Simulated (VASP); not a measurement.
# A VASP study of MoP (PBEsol): structure first, properties next, part 2 of 4

What structure and properties does PBEsol give MoP, and how near are they to the measured ones? The start is a cell from a database of measured crystal structures.

VASP 6.6.1, plane waves and PAW; the level of theory is named at each step.

Still holding for the runs below: This run has no spin polarisation. Its electron count is odd, so without a moment it is a metal by construction. The k-mesh is coarse for a metal.

So far. Step 2 (Full relaxation (PBEsol)): It ends with forces that vanish by symmetry and a pressure of 0.03 GPa. The volume lies -1.7 % from that of the database's start, which holds the thermal and zero-point expansion of its experiment. Step 3 (Second relaxation): It ends with forces that vanish by symmetry and a pressure of 0.05 GPa. The volume moved by under 0.01 %, so the volume is settled. The relaxed cell has a = 3.199, c = 3.182 Å (conventional setting).

## (4) Density, ELF and potential (PBEsol)

Level of this step: PBEsol; plane waves and PAW (Mo_sv, P) (VASP).

The relaxed cell gets a fresh self-consistent run, on a basis set for its own volume, to fix the density and to check the remaining stress.

Contents of INCAR:

```
SYSTEM = MoP
PREC = Accurate
ENCUT = 400
EDIFF = 1E-06
NELM = 100
ISMEAR = 0
SIGMA = 0.05
LREAL = .FALSE.
ALGO = Normal
GGA = PS
NBANDS = 15
LASPH = .TRUE.
LORBIT = 11
LWAVE = .FALSE.
LCHARG = .TRUE.
ISIF = 2
LELF = .TRUE.
LVHAR = .TRUE.
```

Contents of POSCAR:

```
MoP
1.0
    3.1992169791      0.0000000000      0.0000000000
   -1.5996084895      2.7706031761      0.0000000000
    0.0000000000      0.0000000000      3.1824199546
Mo P
1 1
Direct
    0.0000000000      0.0000000000      0.0000000000
    0.3333333333      0.6666666667      0.5000000000
```

Contents of KPOINTS:

```
Automatic mesh
0
Gamma
8 8 7
0 0 0
```

PAW data sets: Mo_sv and P (PBE family, release 64).

Launch:

```console
$ mpirun -np 2 vasp_std
```

The log of the run:

```text
[banner, memory and clock lines left out]
running    2 mpi-ranks, on    1 nodes
 distrk:  each k-point on    2 cores,    1 groups
 distr:  one band on    1 cores,    2 groups

 POSCAR found type information on POSCAR MoP
 POSCAR found :  2 types and       2 ions
 [... a notice as in an earlier step ...]

 LDA part: xc-table for (Slater+PW92), standard interpolation
|                                                                             |
|           W    W    AA    RRRRR   N    N  II  N    N   GGGG   !!!           |
|           W    W   A  A   R    R  NN   N  II  NN   N  G    G  !!!           |
|           W    W  A    A  R    R  N N  N  II  N N  N  G       !!!           |
|           W WW W  AAAAAA  RRRRR   N  N N  II  N  N N  G  GGG   !            |
|           WW  WW  A    A  R   R   N   NN  II  N   NN  G    G                |
|           W    W  A    A  R    R  N    N  II  N    N   GGGG   !!!           |
|                                                                             |
|     The number of bands has been changed from the values supplied in        |
|     The orbitals not found in the WAVECAR file will be initialized with     |
|     random numbers, which is usually adequate. For correlated               |
|     calculations, however, you should redo the groundstate calculation.     |
|     I found NBANDS = 15. Now, NBANDS = 16.                                  |
|                                                                             |

 POSCAR, INCAR and KPOINTS ok, starting setup
 FFT: planning ... GRIDC
 FFT: planning ... GRID_SOFT
 FFT: planning ... GRID
 WAVECAR not read
 entering main loop
       N       E                     dE             d eps       ncg     rms          rms(c)
DAV:   1     0.934989650886E+02    0.93499E+02   -0.85462E+03  1304   0.929E+02
DAV:   2    -0.183691667469E+02   -0.11187E+03   -0.10935E+03  1680   0.277E+02
DAV:   3    -0.201005700688E+02   -0.17314E+01   -0.17285E+01  1440   0.333E+01
DAV:   4    -0.201076368359E+02   -0.70668E-02   -0.70663E-02  1696   0.247E+00
DAV:   5    -0.201076896939E+02   -0.52858E-04   -0.52858E-04  1424   0.195E-01    0.235E+01
DAV:   6    -0.191152949927E+02    0.99239E+00   -0.37322E+00  1408   0.161E+01    0.557E+00
DAV:   7    -0.190729864426E+02    0.42309E-01   -0.16374E-01  1320   0.337E+00    0.404E+00
DAV:   8    -0.190582201518E+02    0.14766E-01   -0.29072E-02  1520   0.119E+00    0.309E-01
DAV:   9    -0.190581247517E+02    0.95400E-04   -0.56272E-04  1496   0.198E-01    0.196E-01
DAV:  10    -0.190581021488E+02    0.22603E-04   -0.18497E-04  1504   0.129E-01    0.242E-02
DAV:  11    -0.190581003883E+02    0.17605E-05   -0.12056E-05  1552   0.319E-02    0.150E-02
DAV:  12    -0.190581002651E+02    0.12326E-06   -0.40205E-07   920   0.472E-03
   1 F= -.19058100E+02 E0= -.19057120E+02  d E =-.196012E-02
```

Wall time 3.2 s (2 MPI ranks of Intel Xeon 6975P-C (Granite Rapids), shared host); peak memory 0.23 GiB; 5.4 s of CPU time.

OUTCAR, selected parts (step 4):

```text
  LATTYP: Found a hexagonal cell.
 ALAT       =     3.1992169791
 C/A-ratio  =     0.9947496451

The static configuration has the point symmetry D_3h.

 Found     40 irreducible k-points:

   k-points           NKPTS =     40   k-points in BZ     NKDIM =     40   number of bands    NBANDS=     16

   NELECT =      19.0000    total number of electrons

 E-fermi :  12.1867

 k-point     1 :       0.0000    0.0000    0.0000
  band No.  band energies     occupation
    ...
      5      -1.9496      2.00000
      6       7.7617      2.00000
      7       8.7517      2.00000
      8       8.7517      2.00000
      9      11.3631      2.00000
     10      12.3784      0.00000
     11      12.3784      0.00000
     12      16.3265      0.00000
     13      16.3265      0.00000
     14      17.7011      0.00000
    ...

 k-point     2 :       0.1250    0.0000    0.0000
  band No.  band energies     occupation
    ...
      5      -1.6562      2.00000
      6       7.5725      2.00000
      7       8.5532      2.00000
      8       9.0063      2.00000
      9      10.2172      2.00000
     10      12.2606      0.03656
     11      13.7414      0.00000
     12      15.2444      0.00000
     13      15.7979      0.00000
     14      18.6154      0.00000
    ...

  Total        0.0047006      0.0047006      0.0173866      0.0000000      0.0000000     -0.0000000
  in kB        0.2669844      0.2669844      0.9875276      0.0000000      0.0000000     -0.0000000
  external PRESSURE =       0.5071655 kB  Pullay stress =       0.0000000 kB

  energy-cutoff  :      400.00
  volume of cell :       28.21
      direct lattice vectors                 reciprocal lattice vectors
     3.199216979  0.000000000  0.000000000     0.312576486  0.180466118  0.000000000
    -1.599608490  2.770603176  0.000000000     0.000000000  0.360932236  0.000000000
     0.000000000  0.000000000  3.182419955     0.000000000  0.000000000  0.314226285

 POSITION                                       TOTAL-FORCE (eV/Angst)
 -----------------------------------------------------------------------------------
      0.00000      0.00000      0.00000         0.000000     -0.000000      0.000000
     -0.00000      1.84707      1.59121        -0.000000      0.000000      0.000000
 -----------------------------------------------------------------------------------
    total drift:                                0.000000     -0.000000      0.000000

  FREE ENERGIE OF THE ION-ELECTRON SYSTEM (eV)
  ---------------------------------------------------
  free  energy   TOTEN  =       -19.0581002651 eV

  energy  without entropy=      -19.0561401460  energy(sigma->0) =      -19.05712021

[... 6 parts as in an earlier step ...]

[... 5 further parts left out ...]
```

Numbers from this step:

```yaml
scf_cycles: 12
bands: 16
pressure: 0.05072 GPa
```

Valence electrons inside each PAW sphere by angular momentum. Sphere charges, by row:

```tsv
atom	s (e)	p (e)	d (e)	tot (e)
Mo1	2.28	6.202	4.16	12.64
P2	1.011	1.512	0	2.523
```

Valence density in the ac plane at fractional y = 0.000, with atoms of Mo within 0.2 Å of it. It is the smooth field of the valence electrons, not physical close to the nuclei.

Ten even steps from '0' (0.2 e/Å³) to '9' (7.5 e/Å³):
```
9974100000001479
8753100000001357
4421000000000124
1110000000000011
0000000000000000
0000000000000000
0000000000000000
0000000000000000
0000000000000000
0000000000000000
0000000000000000
1110000000000011
4421000000000124
8753100000001357
9974100000001479
9984100000001489
```
Columns run along a (3.2 Å), rows up along c (3.2 Å). Atoms in or near the plane, at fractional coordinates: Mo at (0.00, 0.00).

Electrostatic potential energy in the ac plane at fractional y = 0.000, with atoms of Mo within 0.2 Å of it. With pseudopotentials it is smooth inside the atoms' cores, unlike the true potential.

Ten even steps from '0' (-67 eV) to '9' (0 eV):
```
0002479999974200
0013589999985310
2235799999997532
4457899999998754
7789999999999987
9999999999999999
9999999888999999
9999999888999999
9999999888999999
9999999999999999
7789999999999987
4457899999998754
2235799999997532
0013589999985310
0002479999974200
0002479999974200
```
Columns run along a (3.2 Å; values clipped at the 3rd and 97th percentile), rows up along c (3.2 Å). Atoms in or near the plane, at fractional coordinates: Mo at (0.00, 0.00).

ELF in the ac plane at fractional y = 0.000, with atoms of Mo within 0.2 Å of it. It is the smooth field of the valence electrons, not physical close to the nuclei.

Ten even steps from '_' (0.14) to '@' (0.74):
```
==**@@@@**....::--::....**@@@@**
%%@@@@%%==....--==--....==%%@@@@
@@@@%%++::..--++++++--..::++%%@@
++++==::..--++######++--..::==++
______..::++##%%%%%%##++::..____
____..::++##%%%%%%%%%%##++::..__
....::==**%%%%%%%%%%%%%%**==::..
::::--++##%%%%%%%%%%%%%%##++--::
....::==**%%%%%%%%%%%%%%**==::..
____..::++##%%%%%%%%%%##++::..__
______..::++##%%%%%%##++::..____
++++==::..--++######++--..::==++
@@@@%%++::..--++++++--..::++%%@@
%%@@@@%%==....--==--....==%%@@@@
==**@@@@**....::--::....**@@@@**
..==%%@@**..__::--::__..**@@%%==
```
Columns run along a (3.2 Å), rows up along c (3.2 Å). Atoms in or near the plane, at fractional coordinates: Mo at (0.00, 0.00).

In this run the pressure is 0.05 GPa, small enough to go on.

## (5) Band structure (PBEsol)

The mesh alone shows little of the dispersion and can miss band extrema, so KPOINTS_OPT adds a path through the symmetry points after the self-consistent cycle.

Contents of INCAR:

```
SYSTEM = MoP
PREC = Accurate
ENCUT = 400
EDIFF = 1E-06
NELM = 100
ISMEAR = 0
SIGMA = 0.05
LREAL = .FALSE.
ALGO = Normal
GGA = PS
NBANDS = 21
LASPH = .TRUE.
LORBIT = 11
LWAVE = .FALSE.
LCHARG = .FALSE.
KPAR = 2
```

POSCAR is that of step 4.

KPOINTS is that of step 4.

Contents of KPOINTS_OPT:

```
Line mode
16
Line-mode
Reciprocal
  0.00000000   0.00000000   0.00000000 GAMMA
  0.50000000   0.00000000   0.00000000 M

  0.50000000   0.00000000   0.00000000 M
  0.33333333   0.33333333   0.00000000 K

  0.33333333   0.33333333   0.00000000 K
  0.00000000   0.00000000   0.00000000 GAMMA

  0.00000000   0.00000000   0.00000000 GAMMA
  0.00000000   0.00000000   0.50000000 A

  0.00000000   0.00000000   0.50000000 A
  0.50000000   0.00000000   0.50000000 L

  0.50000000   0.00000000   0.50000000 L
  0.33333333   0.33333333   0.50000000 H

  0.33333333   0.33333333   0.50000000 H
  0.00000000   0.00000000   0.50000000 A

  0.50000000   0.00000000   0.50000000 L
  0.50000000   0.00000000   0.00000000 M

  0.33333333   0.33333333   0.00000000 K
  0.33333333   0.33333333   0.50000000 H
```

Launch:

```console
$ mpirun -np 2 vasp_std
```

The log of the run:

```text
[... set-up lines as in an earlier step ...]
 entering main loop
       N       E                     dE             d eps       ncg     rms          rms(c)
DAV:   1     0.104061377261E+03    0.10406E+03   -0.81802E+03  1696   0.709E+02
DAV:   2    -0.178493270994E+02   -0.12191E+03   -0.11821E+03  1938   0.237E+02
DAV:   3    -0.201004828936E+02   -0.22512E+01   -0.22382E+01  2023   0.305E+01
DAV:   4    -0.201076523068E+02   -0.71694E-02   -0.71689E-02  1840   0.207E+00
DAV:   5    -0.201076899770E+02   -0.37670E-04   -0.37670E-04  2023   0.142E-01    0.235E+01
DAV:   6    -0.191154341326E+02    0.99226E+00   -0.22328E+00  1840   0.123E+01    0.577E+00
DAV:   7    -0.190729432883E+02    0.42491E-01   -0.12068E-01  1810   0.246E+00    0.399E+00
DAV:   8    -0.190581978218E+02    0.14745E-01   -0.21680E-02  1905   0.909E-01    0.310E-01
DAV:   9    -0.190581198750E+02    0.77947E-04   -0.58441E-04  1870   0.174E-01    0.197E-01
DAV:  10    -0.190581014265E+02    0.18448E-04   -0.12252E-04  1961   0.893E-02    0.222E-02
DAV:  11    -0.190581005918E+02    0.83466E-06   -0.80417E-06  1880   0.192E-02
   1 F= -.19058101E+02 E0= -.19057121E+02  d E =-.195954E-02
 Start KPOINTS_OPT (optional k-point list driver)
k-point batch [1-40\144]
       N       E                     dE             ncg
DAV:   1    -0.167171149169E+04   -0.20066E+05     1688
DAV:   2    -0.652447894080E+04   -0.48528E+04     1940
DAV:   3    -0.660957665681E+04   -0.85098E+02     2003
DAV:   4    -0.660985536513E+04   -0.27871E+00     1783
DAV:   5    -0.660985686731E+04   -0.15022E-02     1968
DAV:   6    -0.660985688286E+04   -0.15555E-04     1840
DAV:   7    -0.660985688308E+04   -0.21414E-06     1597
[...]
k-point batch [121-144\144]
       N       E                     dE             ncg
DAV:   1     0.845202516739E+04   -0.17265E+05     1016
DAV:   2     0.573661226124E+04   -0.27154E+04     1204
DAV:   3     0.568792013292E+04   -0.48692E+02     1193
DAV:   4     0.568775911257E+04   -0.16102E+00     1128
DAV:   5     0.568775822426E+04   -0.88831E-03     1191
DAV:   6     0.568775821544E+04   -0.88163E-05     1098
DAV:   7     0.568775821533E+04   -0.11578E-06      977
```

Run time: 7.4 s. Hardware: 2 MPI ranks; peak memory 0.28 GiB.

Parts of OUTCAR (step 5):

```text
   k-points           NKPTS =     40   k-points in BZ     NKDIM =     40   number of bands    NBANDS=     21

   NELECT =      19.0000    total number of electrons

 E-fermi :  12.1866

 k-point     1 :       0.0000    0.0000    0.0000
  band No.  band energies     occupation
    ...
      5      -1.9495      2.00000
      6       7.7617      2.00000
      7       8.7516      2.00000
      8       8.7516      2.00000
      9      11.3632      2.00000
     10      12.3784      0.00000
     11      12.3784      0.00000
     12      16.3267      0.00000
     13      16.3267      0.00000
     14      17.7010      0.00000
    ...

  Total       -0.0013417     -0.0013417      0.0166469     -0.0000000      0.0000000      0.0000000
  in kB       -0.0762072     -0.0762072      0.9455171     -0.0000000      0.0000000      0.0000000
  external PRESSURE =       0.2643676 kB  Pullay stress =       0.0000000 kB

 POSITION                                       TOTAL-FORCE (eV/Angst)
 -----------------------------------------------------------------------------------
      0.00000      0.00000      0.00000         0.000000     -0.000000      0.000000
     -0.00000      1.84707      1.59121         0.000000      0.000000      0.000000
 -----------------------------------------------------------------------------------
    total drift:                               -0.000000     -0.000000      0.000000

  FREE ENERGIE OF THE ION-ELECTRON SYSTEM (eV)
  ---------------------------------------------------
  free  energy   TOTEN  =       -19.0581005918 eV

  energy  without entropy=      -19.0561410522  energy(sigma->0) =      -19.05712082

[... 8 parts as in an earlier step ...]

[... 8 further parts left out ...]
```

Spin-orbit coupling is off here; it would split degenerate levels.

This step gave:

* SCF cycles: 11
* bands: 21
* pressure: 0.02644 GPa

The electronic bands at the labelled points (eV, zero at the Fermi level; # counts the bands kept):

```tsv
point	#2	#3	#4	#5	#6	#7	#8	#9
Γ	-3.43	-3.43	-0.82	0.19	0.19	4.14	4.14	5.51
0.47 of the way	-3.53	-3.01	-2.61	-0.16	1.82	2.81	3.01	7.06
M	-4.14	-3.96	-1.32	-0.54	1.68	2.37	4.61	6.05
0.47 of the way	-4.48	-4.05	-1.11	-1.09	1.04	1.91	5.64	7.19
K	-5.45	-3.94	-1.69	-0.15	0.63	0.70	6.93	8.86
0.53 of the way	-3.52	-3.24	-2.52	-0.43	1.51	2.49	3.67	8.05
Γ	-3.43	-3.43	-0.82	0.19	0.19	4.14	4.14	5.51
0.47 of the way	-3.06	-3.06	-1.22	-1.22	-0.55	4.37	4.37	6.17
A	-2.82	-2.82	-1.83	-1.83	1.21	2.91	2.91	7.89
0.47 of the way	-3.96	-3.77	-2.42	-0.71	1.55	2.44	4.76	8.87
L	-5.45	-4.58	-1.18	1.40	1.77	3.56	5.07	6.13
0.47 of the way	-6.10	-3.79	-1.47	1.67	2.38	3.40	4.72	5.77
H	-5.85	-3.35	-1.48	1.48	3.36	4.19	4.26	4.99
0.53 of the way	-4.69	-3.52	-2.54	-0.24	1.62	2.45	5.23	8.79
A	-2.82	-2.82	-1.83	-1.83	1.21	2.91	2.91	7.89
jump to L	-5.45	-4.58	-1.18	1.40	1.77	3.56	5.07	6.13
0.53 of the way	-4.86	-3.46	-2.27	1.11	1.43	3.17	3.63	6.51
M	-4.14	-3.96	-1.32	-0.54	1.68	2.37	4.61	6.05
jump to K	-5.45	-3.94	-1.69	-0.15	0.63	0.70	6.93	8.86
0.53 of the way	-5.22	-5.20	-1.75	1.10	2.27	2.43	5.17	6.85
H	-5.85	-3.35	-1.48	1.48	3.36	4.19	4.26	4.99
```

Of the projections kept (Mo, P), the largest for each band there; the rest of the weight can lie on other orbitals:

```tsv
point	#2	#3	#4	#5	#6	#7	#8	#9
Γ	Mo 0.75	Mo 0.75	P 0.84	Mo 1.00	Mo 1.00	P 0.55	P 0.55	P 0.69
M	Mo 0.70	Mo 0.99	P 0.71	Mo 1.00	Mo 0.96	Mo 0.91	Mo 0.50	Mo 0.54
K	P 0.57	Mo 0.66	Mo 1.00	Mo 0.83	Mo 0.87	Mo 0.89	Mo 0.59	Mo 0.92
Γ	Mo 0.75	Mo 0.75	P 0.84	Mo 1.00	Mo 1.00	P 0.55	P 0.55	P 0.69
A	Mo 0.77	Mo 0.77	Mo 1.00	Mo 1.00	Mo 0.92	P 0.70	P 0.70	P 0.74
L	P 0.69	Mo 0.68	Mo 0.82	Mo 1.00	Mo 1.00	Mo 0.70	Mo 0.98	Mo 0.95
```

The electronic bands as a text plot (rows in eV, shown from -8.0 to 5.5 only):

```
    5.2 |        *    *              *  **  ***      **       **
    4.6 |     ***            **           **     *        *    **
    4.1 |*   *         *   **  *    *       **    *    * *      *
    3.5 | ***             *     *  *    ******     * ****      **
    3.0 |               ***      **   **   *  **    *   *     **
    2.4 |  *** **     ** *         ***    *   * ****      *   *
    1.8 |   ******   *  *            *******  ***    *  ***  *
    1.3 | *      ** *  *  *      ****   **  ** * ********   *****
    0.7 |         *****         *      *                 * ***
    0.2 |***             ****  *      *         *          *
   -0.4 |   *****  **  **    *       *           *        *
   -1.0 |*       **  **    ****     *   **        *  *
   -1.5 | *   *** *****        ** **   *  ****     ** **  **  ***
   -2.1 |    *         *  *      **** *       **   **       **
   -2.7 |  **           **     ****  *          *** *   **
   -3.2 |****          ** *****    **       ***  ***    **      *
   -3.8 | ******* *********          *    **   ** *    *  **
   -4.3 |**    ***    *   ***        *****       *   **   * *  *
   -4.9 |  *      *  *   *   *        *         *     ****   **
   -5.5 |          **   *     *        ***           *     *  **
   -6.0 |   *          *                 *******            **  *
   -6.6 |    *     ****        *      ***  *  * *    **    ** *
   -7.2 |     ** **             *    *      **   **    ***     **
   -7.7 |       *                * **              *      *
         Γ     M   K       Γ     A      L   H      A|L   M|K    H
```

There is no gap at this level.

[end of part 2 of 4]

[Lines on the potential files, build, host, timing and source positions are cut from VASP's logs without a mark.]

[Logs are printed without paths, hosts, clocks, repeated set-up lines and the standing remarks that a program may print on its own settings, such as how far it seeks lower states.]

[Hosts, paths, dates, database ids (printed as entryN), source tags and the programs' standing remarks are cut or masked in the printed files.]

[A measured line is paired with the nearest computed mode of its activity, which favours agreement.]

[In band tables of VASP the shares of atoms and orbitals are scaled to a sum of 1 inside the atoms' spheres.]
